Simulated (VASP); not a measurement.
# NaMgF3 (P4/mmm) in VASP: notebook, part 3 of 3

VASP 6.6.1. The steps go on from the part before.

### 6 Single point, PBEsol

File INCAR:

```
SYSTEM = NaMgF3
PREC = Accurate ; ENCUT = 520
EDIFF = 1E-6 ; ISMEAR = 0
SIGMA = 0.05 ; LREAL = .False.
LASPH = .True. ; NELM = 100
ALGO = Normal ; ISIF = 2
LWAVE = .False. ; LCHARG = .False.
GGA = PS ; NBANDS = 23
```

File KPOINTS:

```
Automatic mesh
0
Gamma
  6 6 6
  0 0 0
```

File POSCAR:

```
NaMgF3
1.0
    3.4513757697      0.0000000000      0.0000000000
    0.0000000000      3.4513757697      0.0000000000
    0.0000000000      0.0000000000      5.1770636546
Na Mg F
1 1 3
Direct
    0.0000000000      0.0000000000      0.0000000000
    0.5000000000      0.5000000000      0.5000000000
    0.5000000000      0.5000000000      0.0000000000
    0.5000000000      0.0000000000      0.5000000000
    0.0000000000      0.5000000000      0.5000000000
```

Potentials or basis: VASP PAW PBE potentials, release 64 (Na_pv, Mg, F).

The run is started by

```
$ cat potpaw_PBE.64/Na_pv/POTCAR potpaw_PBE.64/Mg/POTCAR potpaw_PBE.64/F/POTCAR > POTCAR
$ mpirun -np 1 vasp_std > vasp.out
```

OUTCAR:

```text
SYSTEM = NaMgF3
   PREC = Accurate
   ENCUT = 520
   EDIFF = 1E-6
   ISMEAR = 0
   LREAL = .False.
   LASPH = .True.
   NELM = 100
   ISIF = 2
   GGA = PS

 ion  position               nearest neighbor table
   1  0.000  0.000  0.000-
   2  0.500  0.500  0.500-   4 1.73   5 1.73   4 1.73   5 1.73   3 2.59   3 2.59
   3  0.500  0.500  0.000-   2 2.59   2 2.59
   4  0.500  0.000  0.500-   2 1.73   2 1.73
   5  0.000  0.500  0.500-   2 1.73   2 1.73

  LATTYP: Found a simple tetragonal cell.
 ALAT       =     3.4513757697
 C/A-ratio  =     1.5000000000

  Lattice vectors:

 A1 = (   3.4513757697,   0.0000000000,   0.0000000000)
 A2 = (   0.0000000000,   3.4513757697,   0.0000000000)
 A3 = (   0.0000000000,   0.0000000000,   5.1770636546)

Analysis of symmetry for initial positions (statically):
=====================================================================
 Subroutine PRICEL returns:
 Original cell was already a primitive cell.

 Routine SETGRP: Setting up the symmetry group for a
 simple tetragonal supercell.

 Subroutine GETGRP returns: Found 16 space group operations
 (whereof 16 operations were pure point group operations)
 out of a pool of 16 trial point group operations.

The static configuration has the point symmetry D_4h.

Analysis of symmetry for dynamics (positions and initial velocities):
=====================================================================
 Subroutine PRICEL returns:
 Original cell was already a primitive cell.

 Routine SETGRP: Setting up the symmetry group for a
 simple tetragonal supercell.

 Subroutine GETGRP returns: Found 16 space group operations
 (whereof 16 operations were pure point group operations)
 out of a pool of 16 trial point group operations.

The dynamic configuration has the point symmetry D_4h.

 Subroutine INISYM returns: Found 16 space group operations
 (whereof 16 operations are pure point group operations),
 and found     1 'primitive' translations

----------------------------------------------------------------------------------------

                                     Primitive cell

  volume of cell :      61.6692

  direct lattice vectors                    reciprocal lattice vectors
     3.451375770  0.000000000  0.000000000     0.289739532  0.000000000  0.000000000
     0.000000000  3.451375770  0.000000000     0.000000000  0.289739532  0.000000000
     0.000000000  0.000000000  5.177063655     0.000000000  0.000000000  0.193159688

  length of vectors
     3.451375770  3.451375770  5.177063655     0.289739532  0.289739532  0.193159688

  position of ions in fractional coordinates (direct lattice)
     0.000000000  0.000000000  0.000000000
     0.500000000  0.500000000  0.500000000
     0.500000000  0.500000000  0.000000000
     0.500000000  0.000000000  0.500000000
     0.000000000  0.500000000  0.500000000

  ion indices of the primitive-cell ions
   primitive index   ion index
                 1           1
                 2           2
                 3           3
                 4           4
                 5           5

----------------------------------------------------------------------------------------

 KPOINTS: Automatic mesh

Automatic generation of k-mesh.
[... 24 lines left out ...]
  0.166667  0.000000  0.000000      4.000000
  0.333333  0.000000  0.000000      4.000000
  0.500000  0.000000  0.000000      2.000000
  0.166667  0.166667  0.000000      4.000000
  0.333333  0.166667  0.000000      8.000000
[... 16 lines left out ...]
  0.333333  0.000000  0.333333      8.000000
  0.500000  0.000000  0.333333      4.000000
 [... further k-points ...]
   k-points           NKPTS =     40   k-points in BZ     NKDIM =     40   number of bands    NBANDS=     23
   number of dos      NEDOS =    301   number of ions     NIONS =      5
   total plane-waves  NPLWV =  31360
   dimension x,y,z NGX =    28 NGY =   28 NGZ =   40
   dimension x,y,z NGXF=    56 NGYF=   56 NGZF=   80
   ions per type =               1   1   3
   NGX,Y,Z   is equivalent  to a cutoff of  13.49, 13.49, 12.84 a.u.
   NGXF,Y,Z  is equivalent  to a cutoff of  26.97, 26.97, 25.69 a.u.
 SYSTEM =  NaMgF3
   PREC   = accura    normal or accurate (medium, high low for compatibility)
   ISTART =      0    job   : 0-new  1-cont  2-samecut
   ICHARG =      2    charge: 1-file 2-atom 10-const
   ISPIN  =      1    spin polarized calculation?
   LNONCOLLINEAR =      F non collinear calculations
   LSORBIT =      F    spin-orbit coupling
   LASPH  =      T    aspherical Exc in radial PAW
   ENCUT  =  520.0 eV  38.22 Ry    6.18 a.u.   6.42  6.42  9.63*2*pi/ulx,y,z
   NELM   =    100;   NELMIN=  2; NELMDL= -5     # of ELM steps
   EDIFF  = 0.1E-05   stopping-criterion for ELM
   LREAL  =      F    real-space projection
   EDIFFG = 0.1E-04   stopping-criterion for IOM
   NSW    =      0    number of steps for IOM
   IBRION =     -1    ionic relax: 0-MD 1-quasi-New 2-CG
   NFREE  =      0    steps in history (QN), initial steepest desc. (CG)
   ISIF   =      2    stress and relaxation
   ISYM   =      2    0-nonsym 1-usesym 2-fastsym
   POTIM  = 0.5000    time-step for ionic-motion
   TEBEG  =    0.0;   TEEND  =   0.0 temperature during run
   PSTRESS=    0.0 pullay stress
   NELECT =      30.0000    total number of electrons
   NUPDOWN=      -1.0000    fix difference up-down
   EMIN   =  10.00;   EMAX   =-10.00  energy-range for DOS
   EFERMI =   0.00;   METHOD = LEGACY
   ISMEAR =     0;   SIGMA  =   0.05  broadening in eV -4-tet -1-fermi 0-gaus
   EFERMI_NEDOS =   21; number of points for ismear=-14 and -15
   IALGO  =     38    algorithm
   IMIX   =      4    mixing-type and parameters
     AMIX     =   0.40;   BMIX     =  1.00
     AMIX_MAG =   1.60;   BMIX_MAG =  1.00
  volume/ion in A,a.u.               =      12.33        83.23
  Fermi-wavevector in a.u.,A,eV,Ry     =   1.287536  2.433090 22.555030  1.657748
  Thomas-Fermi vector in A             =   2.419544
   LORBIT       =      0    0 simple, 1 ext, 2 COOP (PROOUT), +10 PAW based schemes
   GGA     = PS    functional components
   LHFCALC =     F    Hartree Fock is set to
   AEXX    =    0.0000 exact exchange contribution
   IVDW    =     0    specifies the selected vdW correction
   LEPSILON=     F    determine dielectric tensor
   LRPA    =     F    only Hartree local field effects (RPA)
 non-spin polarized calculation
 Gauss-broadening in eV      SIGMA  =   0.05
  energy-cutoff  :      520.00
  volume of cell :       61.67
 maximum number of plane-waves:      1691
 NGX is ok and might be reduce to    28
   NGX = 13   NGY = 13   NGZ = 19

 number of electron      29.9999996 magnetization

 Free energy of the ion-electron system (eV)
  ---------------------------------------------------
  ext. energy  EPLUGINS =         0.00000000
  ---------------------------------------------------
  free energy    TOTEN  =       -23.21366451 eV

  energy without entropy =      -23.21366451  energy(sigma->0) =      -23.21366451

 E-fermi :  -0.8990     XC(G=0):  -9.2269

 val. band max:       -1.1794448963   @ k =   0.5000   0.5000   0.5000
 cond. band min:       3.8031132078   @ k =   0.0000   0.0000   0.0000
 fundamental gap:      4.9825581041
 Fermi energy:        -0.8990358923

 k-point     1 :       0.0000    0.0000    0.0000
  band No.  band energies     occupation
      1     -22.6620      2.00000
      2     -21.7094      2.00000
      3     -21.6244      2.00000
      4     -21.6244      2.00000
      5     -21.4515      2.00000
      6     -20.7727      2.00000
[... 613 lines left out ...]
     22      16.1268      0.00000
     23      16.6400      0.00000

 [... further k-points ...]

------------------------ aborting loop because EDIFF is reached ----------------------------------------

  FORCE on cell =-STRESS in cart. coord.  units (eV):
  Direction    XX          YY          ZZ          XY          YZ          ZX
  --------------------------------------------------------------------------------------
  -------------------------------------------------------------------------------------
  Total       10.6786160     10.6786160     -3.1017655      0.0000000     -0.0000000      0.0000000
  in kB      277.4326396    277.4326396    -80.5845060      0.0000000     -0.0000000      0.0000000
  external PRESSURE =     158.0935911 kB  Pullay stress =       0.0000000 kB

 VOLUME and BASIS-vectors are now :
 -----------------------------------------------------------------------------
  energy-cutoff  :      520.00
  volume of cell :       61.67
      direct lattice vectors                 reciprocal lattice vectors
     3.451375770  0.000000000  0.000000000     0.289739532  0.000000000  0.000000000
     0.000000000  3.451375770  0.000000000     0.000000000  0.289739532  0.000000000
     0.000000000  0.000000000  5.177063655     0.000000000  0.000000000  0.193159688

 POSITION                                       TOTAL-FORCE (eV/Angst)
 -----------------------------------------------------------------------------------
      0.00000      0.00000      0.00000         0.000000      0.000000      0.000000
      1.72569      1.72569      2.58853         0.000000      0.000000      0.000000
      1.72569      1.72569      0.00000         0.000000      0.000000      0.000000
      1.72569      0.00000      2.58853         0.000000      0.000000      0.000000
      0.00000      1.72569      2.58853         0.000000      0.000000      0.000000
 -----------------------------------------------------------------------------------
    total drift:                                0.000000      0.000000      0.000000

  FREE ENERGIE OF THE ION-ELECTRON SYSTEM (eV)
  ---------------------------------------------------
  free  energy   TOTEN  =       -23.2136645079 eV

  energy  without entropy=      -23.2136645079  energy(sigma->0) =      -23.21366451
```

OSZICAR:

```text
N       E                     dE             d eps       ncg     rms          rms(c)
DAV:   1     0.273027349775E+03    0.27303E+03   -0.15962E+04  1896   0.140E+03
DAV:   2    -0.530871967458E+01   -0.27834E+03   -0.25855E+03  2119   0.397E+02
DAV:   3    -0.253871780703E+02   -0.20078E+02   -0.19994E+02  2218   0.107E+02
DAV:   4    -0.256734167064E+02   -0.28624E+00   -0.28619E+00  1966   0.137E+01
DAV:   5    -0.256784774626E+02   -0.50608E-02   -0.50607E-02  2239   0.177E+00    0.903E+00
DAV:   6    -0.232932288607E+02    0.23852E+01   -0.76399E+00  2191   0.193E+01    0.293E+00
DAV:   7    -0.232305160687E+02    0.62713E-01   -0.11045E-01  2023   0.310E+00    0.178E+00
DAV:   8    -0.232114185268E+02    0.19098E-01   -0.38625E-02  2643   0.334E+00    0.357E-01
DAV:   9    -0.232132794029E+02   -0.18609E-02   -0.68127E-03  2486   0.990E-01    0.119E-01
DAV:  10    -0.232136801607E+02   -0.40076E-03   -0.19486E-03  2017   0.481E-01    0.398E-02
DAV:  11    -0.232136657343E+02    0.14426E-04   -0.25761E-04  2225   0.142E-01    0.915E-03
DAV:  12    -0.232136636022E+02    0.21321E-05   -0.13693E-05  2372   0.765E-02    0.397E-03
DAV:  13    -0.232136645079E+02   -0.90571E-06   -0.30041E-06  2080   0.211E-02
   1 F= -.23213665E+02 E0= -.23213665E+02  d E =-.168896E-16
```

stdout:

```text
POSCAR found type information on POSCAR NaMgF
 POSCAR found :  3 types and       5 ions
 scaLAPACK will be used
 -----------------------------------------------------------------------------
|                                                                             |
|                                                                             |
|     You enforced a specific xc type in the INCAR file but a different       |
|     I HOPE YOU KNOW WHAT YOU ARE DOING!                                     |
|                                                                             |
 -----------------------------------------------------------------------------

 LDA part: xc-table for (Slater+PW92), standard interpolation
 POSCAR, INCAR and KPOINTS ok, starting setup
 FFT: planning ... GRIDC
 FFT: planning ... GRID_SOFT
 FFT: planning ... GRID
 WAVECAR not read
 entering main loop
```

It took 31 s on 1 thread of Intel Xeon Platinum 8559C (Emerald Rapids), shared host; peak memory 0.2 GiB.

Results:

```
Free energy            : -23.2137 eV
Pressure               : 15.8 GPa
Band gap on the k mesh : 4.98 eV, indirect (least direct gap 5.82 eV)
```

Levels at points of the mesh, in eV from the valence-band top:
| k point | band 11 | band 12 | band 13 | band 14 | band 15 | band 16 | band 17 | band 18 | band 19 | band 20 |
| --- | --- | --- | --- | --- | --- | --- | --- | --- | --- | --- |
| (0.00, 0.00, 0.00) | -1.00 | -1.00 | -0.94 | -0.84 | -0.84 | 4.98 | 10.76 | 12.41 | 13.31 | 14.29 |
| (0.50, 0.00, 0.00) | -2.22 | -1.81 | -1.68 | -1.02 | -0.98 | 8.41 | 8.91 | 11.16 | 12.23 | 14.47 |
| (0.50, 0.50, 0.00) | -2.02 | -1.57 | -1.57 | -1.39 | 0.00 | 10.87 | 11.41 | 11.41 | 11.95 | 12.32 |
| (0.00, 0.00, 0.50) | -1.48 | -1.04 | -1.04 | -0.84 | -0.84 | 6.78 | 7.85 | 13.79 | 15.01 | 15.16 |
| (0.50, 0.00, 0.50) | -2.08 | -1.81 | -1.37 | -1.33 | -1.05 | 9.38 | 9.61 | 10.00 | 10.98 | 14.95 |
| (0.50, 0.50, 0.50) | -2.02 | -1.23 | -1.20 | -1.20 | 0.00 | 10.09 | 10.79 | 12.00 | 12.00 | 12.53 |

Caveat: the PAW data sets were made with another functional, which shifts forces and pressure a little. A k mesh can miss the band edges.

### 7 The runs side by side

```csv
cell,gap on the mesh (eV),pressure (GPa)
"a = 4.292, b = 4.292, c = 3.348 Å, 5 atoms",5.74,6.4
"a = 3.620, b = 3.620, c = 4.706 Å, 5 atoms",5.39,5.0
"a = 3.827, b = 3.827, c = 4.210 Å, 5 atoms",5.72,-1.7
"a = 4.561, b = 4.561, c = 2.965 Å, 5 atoms",4.83,30.1
"a = 3.451, b = 3.451, c = 5.177 Å, 5 atoms",4.98,15.8
```

Alike in all rows: task single point; level PBEsol; potentials or basis VASP PAW PBE potentials, release 64 (Na_pv, Mg, F); no spin polarisation; k mesh 6 × 6 × 6; cutoff (eV) 520; smearing gaussian 0.05 eV.

Caveats: the PAW data sets were made with another functional, which shifts forces and pressure a little.

Absolute energies hang on the potentials; compare differences alone.
